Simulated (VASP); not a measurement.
# SrAl2H2 (P-3m1) in VASP: notebook

The runs below take SrAl2H2 through single point, with PBEsol.

Everything below comes from runs of VASP 6.6.1. Logs are shortened: lines on timing, memory, paths and dates and some standing lists are left out, and cuts for length are marked.

### 1 The crystal as given

Symmetry: P-3m1, No. 164, trigonal system. Conventional cell: a = 4.525 Å, b = 4.525 Å, c = 4.721 Å, α = 90.00°, β = 90.00°, γ = 120.00°. Sr (site symmetry -3m) has 6 H at 2.65 Å as nearest neighbours. Al (site symmetry 3m) has 1 H at 1.71 Å as nearest neighbours. Around H (site symmetry 3m) lie 1 Al at 1.71 Å.

### 2 Single point, PBEsol

The input, INCAR:

```
SYSTEM = SrAl2H2
PREC = Accurate ; ENCUT = 520
EDIFF = 1E-6 ; ISMEAR = 0
SIGMA = 0.15 ; LREAL = .FALSE.
LASPH = .TRUE. ; NELM = 100
ALGO = Fast ; ISIF = 2
LWAVE = .FALSE. ; LCHARG = .TRUE.
GGA = PS ; LELF = .TRUE.
LVHAR = .TRUE. ; NBANDS = 17
```

The input, KPOINTS:

```
Automatic mesh
0
G
  15 15 12
  0 0 0
```

The input, POSCAR:

```
SrAl2H2
1.0
    4.5252979390      0.0000000000      0.0000000000
   -2.2626489695      3.9190229748      0.0000000000
    0.0000000000      0.0000000000      4.7214000000
Sr Al H
1 2 2
Direct
    0.0000000000      0.0000000000      0.0000000000
    0.3333333333      0.6666666667      0.4589000000
    0.6666666667      0.3333333333      0.5411000000
    0.3333333333      0.6666666667      0.0976000000
    0.6666666667      0.3333333333      0.9024000000
```

Potentials or basis: VASP PAW PBE potentials, release 64 (Sr_sv, Al, H).

The run is started by

```bash
$ cat potpaw_PBE.64/Sr_sv/POTCAR potpaw_PBE.64/Al/POTCAR potpaw_PBE.64/H/POTCAR > POTCAR
$ mpirun -np 1 vasp_std > vasp.out
```

OUTCAR:

```text
SYSTEM = SrAl2H2
   PREC = Accurate
   ENCUT = 520
   EDIFF = 1E-6
   ISMEAR = 0
   LREAL = .FALSE.
   LASPH = .TRUE.
   NELM = 100
   ISIF = 2
   GGA = PS

 ion  position               nearest neighbor table
   1  0.000  0.000  0.000-   4 2.65   5 2.65   4 2.65   5 2.65   5 2.65   4 2.65   2 3.39   3 3.39
                             2 3.39   3 3.39   2 3.39   3 3.39   3 3.65   2 3.65   2 3.65   3 3.65
   2  0.333  0.667  0.459-   4 1.71   3 2.64   3 2.64   3 2.64   1 3.39   1 3.39   1 3.39   1 3.65
                             1 3.65   1 3.65
   3  0.667  0.333  0.541-   5 1.71   2 2.64   2 2.64   2 2.64   1 3.39   1 3.39   1 3.39   1 3.65
                             1 3.65   1 3.65
   4  0.333  0.667  0.098-   2 1.71   1 2.65   1 2.65   1 2.65
   5  0.667  0.333  0.902-   3 1.71   1 2.65   1 2.65   1 2.65

  LATTYP: Found a hexagonal cell.
 ALAT       =     4.5252979390
 C/A-ratio  =     1.0433346188

  Lattice vectors:

 A1 = (   4.5252979390,   0.0000000000,   0.0000000000)
 A2 = (  -2.2626489695,   3.9190229748,   0.0000000000)
 A3 = (   0.0000000000,   0.0000000000,   4.7214000000)

Analysis of symmetry for initial positions (statically):
=====================================================================
 Subroutine PRICEL returns:
 Original cell was already a primitive cell.

 Routine SETGRP: Setting up the symmetry group for a
 hexagonal supercell.

 Subroutine GETGRP returns: Found 12 space group operations
 (whereof 12 operations were pure point group operations)
 out of a pool of 24 trial point group operations.

The static configuration has the point symmetry D_3d.

Analysis of symmetry for dynamics (positions and initial velocities):
=====================================================================
 Subroutine PRICEL returns:
 Original cell was already a primitive cell.

 Routine SETGRP: Setting up the symmetry group for a
 hexagonal supercell.

 Subroutine GETGRP returns: Found 12 space group operations
 (whereof 12 operations were pure point group operations)
 out of a pool of 24 trial point group operations.

The dynamic configuration has the point symmetry D_3d.

 Subroutine INISYM returns: Found 12 space group operations
 (whereof 12 operations are pure point group operations),
 and found     1 'primitive' translations

----------------------------------------------------------------------------------------

                                     Primitive cell

  volume of cell :      83.7328

  direct lattice vectors                    reciprocal lattice vectors
     4.525297939  0.000000000  0.000000000     0.220979925  0.127582819  0.000000000
    -2.262648969  3.919022975  0.000000000     0.000000000  0.255165639  0.000000000
     0.000000000  0.000000000  4.721400000     0.000000000  0.000000000  0.211801584

  length of vectors
     4.525297939  4.525297939  4.721400000     0.255165639  0.255165639  0.211801584

  position of ions in fractional coordinates (direct lattice)
     0.000000000  0.000000000  0.000000000
     0.333333333  0.666666667  0.458900000
     0.666666667  0.333333333  0.541100000
     0.333333333  0.666666667  0.097600000
     0.666666667  0.333333333  0.902400000

  ion indices of the primitive-cell ions
   primitive index   ion index
                 1           1
                 2           2
                 3           3
                 4           4
                 5           5

----------------------------------------------------------------------------------------

 KPOINTS: Automatic mesh

Automatic generation of k-mesh.
 Grid dimensions read from file:
 generate k-points for:   15   15   12

 Generating k-lattice:

  Cartesian coordinates                     Fractional coordinates (reciprocal lattice)
     0.014731995  0.008505521  0.000000000     0.066666667  0.000000000  0.000000000
     0.000000000  0.017011043  0.000000000     0.000000000  0.066666667  0.000000000
     0.000000000  0.000000000  0.017650132     0.000000000  0.000000000  0.083333333

  Length of vectors
     0.017011043  0.017011043  0.017650132

  Shift w.r.t. Gamma in fractional coordinates (k-lattice)
     0.000000000  0.000000000  0.000000000

 Subroutine IBZKPT returns following result:
 ===========================================

 Found    284 irreducible k-points:

 Following reciprocal coordinates:
            Coordinates               Weight
  0.000000  0.000000  0.000000      1.000000
  0.066667  0.000000  0.000000      6.000000
  0.133333  0.000000  0.000000      6.000000
  0.200000  0.000000  0.000000      6.000000
  0.266667  0.000000  0.000000      6.000000
  0.333333  0.000000  0.000000      6.000000
[... 16 lines left out ...]
  0.333333  0.200000  0.000000     12.000000
  0.400000  0.200000  0.000000      6.000000
 [... further k-points ...]
   k-points           NKPTS =    284   k-points in BZ     NKDIM =    284   number of bands    NBANDS=     17
   number of dos      NEDOS =    301   number of ions     NIONS =      5
   total plane-waves  NPLWV =  46656
   dimension x,y,z NGX =    36 NGY =   36 NGZ =   36
   dimension x,y,z NGXF=    72 NGYF=   72 NGZF=   72
   ions per type =               1   2   2
   NGX,Y,Z   is equivalent  to a cutoff of  13.23, 13.23, 12.68 a.u.
   NGXF,Y,Z  is equivalent  to a cutoff of  26.45, 26.45, 25.35 a.u.
 SYSTEM =  SrAl2H2
   PREC   = accura    normal or accurate (medium, high low for compatibility)
   ISTART =      0    job   : 0-new  1-cont  2-samecut
   ICHARG =      2    charge: 1-file 2-atom 10-const
   ISPIN  =      1    spin polarized calculation?
   LNONCOLLINEAR =      F non collinear calculations
   LSORBIT =      F    spin-orbit coupling
   LASPH  =      T    aspherical Exc in radial PAW
   ENCUT  =  520.0 eV  38.22 Ry    6.18 a.u.   8.41  8.41  8.78*2*pi/ulx,y,z
   NELM   =    100;   NELMIN=  2; NELMDL= -5     # of ELM steps
   EDIFF  = 0.1E-05   stopping-criterion for ELM
   LREAL  =      F    real-space projection
   EDIFFG = 0.1E-04   stopping-criterion for IOM
   NSW    =      0    number of steps for IOM
   IBRION =     -1    ionic relax: 0-MD 1-quasi-New 2-CG
   NFREE  =      0    steps in history (QN), initial steepest desc. (CG)
   ISIF   =      2    stress and relaxation
   ISYM   =      2    0-nonsym 1-usesym 2-fastsym
   POTIM  = 0.5000    time-step for ionic-motion
   TEBEG  =    0.0;   TEEND  =   0.0 temperature during run
   PSTRESS=    0.0 pullay stress
   NELECT =      18.0000    total number of electrons
   NUPDOWN=      -1.0000    fix difference up-down
   EMIN   =  10.00;   EMAX   =-10.00  energy-range for DOS
   EFERMI =   0.00;   METHOD = LEGACY
   ISMEAR =     0;   SIGMA  =   0.15  broadening in eV -4-tet -1-fermi 0-gaus
   EFERMI_NEDOS =   21; number of points for ismear=-14 and -15
   IALGO  =     68    algorithm
   IMIX   =      4    mixing-type and parameters
     AMIX     =   0.40;   BMIX     =  1.00
     AMIX_MAG =   1.60;   BMIX_MAG =  1.00
  volume/ion in A,a.u.               =      16.75       113.01
  Fermi-wavevector in a.u.,A,eV,Ry     =   0.980694  1.853244 13.085562  0.961762
  Thomas-Fermi vector in A             =   2.111644
   LORBIT       =      0    0 simple, 1 ext, 2 COOP (PROOUT), +10 PAW based schemes
   GGA     = PS    functional components
   LHFCALC =     F    Hartree Fock is set to
   AEXX    =    0.0000 exact exchange contribution
   IVDW    =     0    specifies the selected vdW correction
   LEPSILON=     F    determine dielectric tensor
   LRPA    =     F    only Hartree local field effects (RPA)
 non-spin polarized calculation
 RMM-DIIS sequential band-by-band and
 Gauss-broadening in eV      SIGMA  =   0.15
  energy-cutoff  :      520.00
  volume of cell :       83.73
 maximum number of plane-waves:      2295
 NGX is ok and might be reduce to    36
   NGX = 17   NGY = 17   NGZ = 17

 number of electron      18.0000000 magnetization

 Free energy of the ion-electron system (eV)
  ---------------------------------------------------
  ext. energy  EPLUGINS =         0.00000000
  ---------------------------------------------------
  free energy    TOTEN  =       -18.14613185 eV

  energy without entropy =      -18.14289313  energy(sigma->0) =      -18.14451249

 E-fermi :   3.9795     XC(G=0):  -9.1999

 val. band max:        3.9789468859   @ k =   0.0667   0.0000   0.3333
 cond. band min:       3.9812562584   @ k =   0.4667   0.0667   0.0000
 fundamental gap:      0.0023093724
 Fermi energy:         3.9795141500

 k-point     1 :       0.0000    0.0000    0.0000
  band No.  band energies     occupation
      1     -31.6269      2.00000
      2     -13.6821      2.00000
      3     -13.6357      2.00000
      4     -13.6357      2.00000
      5      -4.7390      2.00000
      6      -0.1946      2.00000
[... 9 lines left out ...]
     16       8.4221      0.00000
     17       8.4247      0.00000

 k-point     2 :       0.0667    0.0000    0.0000
  band No.  band energies     occupation
      1     -31.6267      2.00000
      2     -13.6812      2.00000
      3     -13.6422      2.00000
      4     -13.6369      2.00000
      5      -4.6930      2.00000
      6      -0.2689      2.00000
[... 9 lines left out ...]
     16       8.2861      0.00000
     17       8.5963      0.00000

 k-point     3 :       0.1333    0.0000    0.0000
  band No.  band energies     occupation
      1     -31.6260      2.00000
      2     -13.6789      2.00000
      3     -13.6607      2.00000
      4     -13.6402      2.00000
      5      -4.5574      2.00000
      6      -0.4753      2.00000
[... 392 lines left out ...]
 k-point    23 :       0.3333    0.2000    0.0000
  band No.  band energies     occupation
      1     -31.6210      2.00000
      2     -13.7605      2.00000
      3     -13.6932      2.00000
      4     -13.6616      2.00000
      5      -2.9502      2.00000
      6      -2.1061      2.00000
[... 9 lines left out ...]
     16       9.8502      0.00000
     17      10.4366      0.00000

 k-point    24 :       0.4000    0.2000    0.0000
  band No.  band energies     occupation
      1     -31.6208      2.00000
      2     -13.7631      2.00000
      3     -13.6965      2.00000
      4     -13.6609      2.00000
      5      -2.7391      2.00000
      6      -2.2979      2.00000
[... 9 lines left out ...]
     16      10.0678      0.00000
     17      10.8439      0.00000

 [... further k-points ...]

------------------------ aborting loop because EDIFF is reached ----------------------------------------

  FORCE on cell =-STRESS in cart. coord.  units (eV):
  Direction    XX          YY          ZZ          XY          YZ          ZX
  --------------------------------------------------------------------------------------
  -------------------------------------------------------------------------------------
  Total       -0.7032693     -0.7032693     -0.5107028      0.0000000      0.0000000      0.0000000
  in kB      -13.4566354    -13.4566354     -9.7719901      0.0000000      0.0000000      0.0000000
  external PRESSURE =     -12.2284203 kB  Pullay stress =       0.0000000 kB

 VOLUME and BASIS-vectors are now :
 -----------------------------------------------------------------------------
  energy-cutoff  :      520.00
  volume of cell :       83.73
      direct lattice vectors                 reciprocal lattice vectors
     4.525297939  0.000000000  0.000000000     0.220979925  0.127582819  0.000000000
    -2.262648969  3.919022975  0.000000000     0.000000000  0.255165639  0.000000000
     0.000000000  0.000000000  4.721400000     0.000000000  0.000000000  0.211801584

 POSITION                                       TOTAL-FORCE (eV/Angst)
 -----------------------------------------------------------------------------------
      0.00000      0.00000      0.00000         0.000000      0.000000      0.000000
     -0.00000      2.61268      2.16665        -0.000000      0.000000      0.193171
      2.26265      1.30634      2.55475         0.000000     -0.000000     -0.193171
     -0.00000      2.61268      0.46081        -0.000000      0.000000     -0.135577
      2.26265      1.30634      4.26059         0.000000     -0.000000      0.135577
 -----------------------------------------------------------------------------------
    total drift:                               -0.000000      0.000000     -0.000000

  FREE ENERGIE OF THE ION-ELECTRON SYSTEM (eV)
  ---------------------------------------------------
  free  energy   TOTEN  =       -18.1461318477 eV

  energy  without entropy=      -18.1428931316  energy(sigma->0) =      -18.14451249
```

Wall time 6.7 min (1 thread of Intel Xeon Platinum 8375C at 2.90GHz (Ice Lake), shared host); peak memory 0.53 GiB.

What came out:

| Property | Result |
| --- | --- |
| Free energy | -18.1461 eV |
| Pressure | -1.2 GPa |
| Largest force | 0.193 eV/Å |
| Band gap on the k mesh | none (metal or under the smearing width) |

Forces on the atoms (eV/Å):
```
Sr   0.000  0.000  0.000
Al   0.000  0.000  0.193
Al   0.000  0.000 -0.193
H    0.000  0.000 -0.136
H    0.000  0.000  0.136
```

Stress tensor (GPa, compression positive):
```
-1.35  0.00  0.00
 0.00 -1.35  0.00
 0.00  0.00 -0.98
```

Levels at points of the mesh, in eV from the Fermi level:
```tsv
k point	band 5	band 6	band 7	band 8	band 9	band 10	band 11	band 12	band 13	band 14
(0.00, 0.00, 0.00)	-8.72	-4.17	-3.30	-0.52	-0.52	0.42	2.76	2.76	3.80	3.80
(0.00, 0.00, 0.50)	-7.34	-6.84	-2.36	0.45	0.45	1.13	1.13	1.62	1.84	1.84
```

Caveat: the PAW data sets were made with another functional, which shifts forces and pressure a little.

### 3 Single point, PBEsol

The input, INCAR:

```
ALGO = Fast
EDIFF = 1E-6
ENCUT = 520
GGA = PS
ISIF = 2
ISMEAR = 0
LASPH = True
LCHARG = False
LREAL = False
LWAVE = False
NBANDS = 17
NELM = 100
PREC = Accurate
SIGMA = 0.15
```

The input, KPOINTS:

```
k-points
0
Gamma
  12 12 10
```

POSCAR is that of step 2.

Potentials or basis: VASP PAW PBE potentials, release 64 (Sr_sv, Al, H).

The run is started by

```bash
$ cat potpaw_PBE.64/Sr_sv/POTCAR potpaw_PBE.64/Al/POTCAR potpaw_PBE.64/H/POTCAR > POTCAR
$ mpirun -np 1 vasp_std > vasp.out
```

Run time: 3.2 min. Hardware: 1 thread of Intel Xeon Platinum 8375C at 2.90GHz (Ice Lake), shared host; peak memory 0.38 GiB.

The run converged. Its results:

```
Free energy            : -18.1466 eV
Pressure               : -1.2 GPa
Largest force          : 0.193 eV/Å
Band gap on the k mesh : none (metal or under the smearing width)
```

Forces in eV/Å, atoms in the order of the input:
```
Sr   0.000  0.000  0.000
Al   0.000  0.000  0.193
Al   0.000  0.000 -0.193
H    0.000  0.000 -0.136
H    0.000  0.000  0.136
```

Stress tensor (GPa, compression positive):
```
-1.35  0.00  0.00
 0.00 -1.35  0.00
 0.00  0.00 -0.97
```

Levels at points of the mesh, in eV from the Fermi level:
| k point | band 7 | band 8 | band 9 | band 10 | band 11 | band 12 |
| --- | --- | --- | --- | --- | --- | --- |
| (0.00, 0.00, 0.00) | -3.30 | -0.52 | -0.52 | 0.42 | 2.76 | 2.76 |
| (0.50, 0.00, 0.00) | -2.83 | -1.85 | -0.97 | -0.19 | 2.07 | 2.39 |
| (0.00, 0.00, 0.50) | -2.37 | 0.45 | 0.45 | 1.13 | 1.13 | 1.61 |
| (0.50, 0.00, 0.50) | -4.08 | -3.66 | -1.33 | 1.41 | 2.65 | 3.77 |

Caveat: the PAW data sets were made with another functional, which shifts forces and pressure a little.
